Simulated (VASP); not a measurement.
The cell holds one Pd (fcc) (111) slab, with vacuum along c, ions free to move until forces fall under 0.03 eV/Å, no reconstruction beyond this cell, dipole correction on.

Input:

```xyz
5
Lattice="2.7882 0.0000 0.0000 -1.3941 2.4147 0.0000 0.0000 0.0000 26.5877" Properties=species:S:1:pos:R:3 pbc="T T T"
Pd     1.3941     0.8049     8.7375
Pd     0.0000     1.6098    11.0265
Pd     0.0000     0.0000    13.2938
Pd     1.3941     0.8049    15.5611
Pd     0.0000     1.6098    17.8502
```

These are PBE GGA, VASP's PBE PAW potentials (set 64) (plane waves; VASP 6.6.1) values and carry that method's errors. Numerical set-up: 400 eV cut-off, 11×11×1 Γ-centred mesh, first-order Methfessel-Paxton smearing of 0.10 eV, potentials Pd.

Slab and bulk use different k-meshes, so the surface energy is good to a few per cent at best.

Q: Predict its surface energy, work function, band gap (on the k-mesh).

A: 
* **surface energy**: 87 meV/Å²
* **work function**: 5.15 eV
* **band gap (on the k-mesh)**: none (metal, semimetal or under 0.01 eV)

Measured: work function 5.67 eV (computed value off by -0.52 eV), as given by Abhirup Patra et al., Proceedings of the National Academy of Sciences (2017), arXiv:1702.08515.

The cell is a thin slab with vacuum, built from Pd (fcc): (111) face.
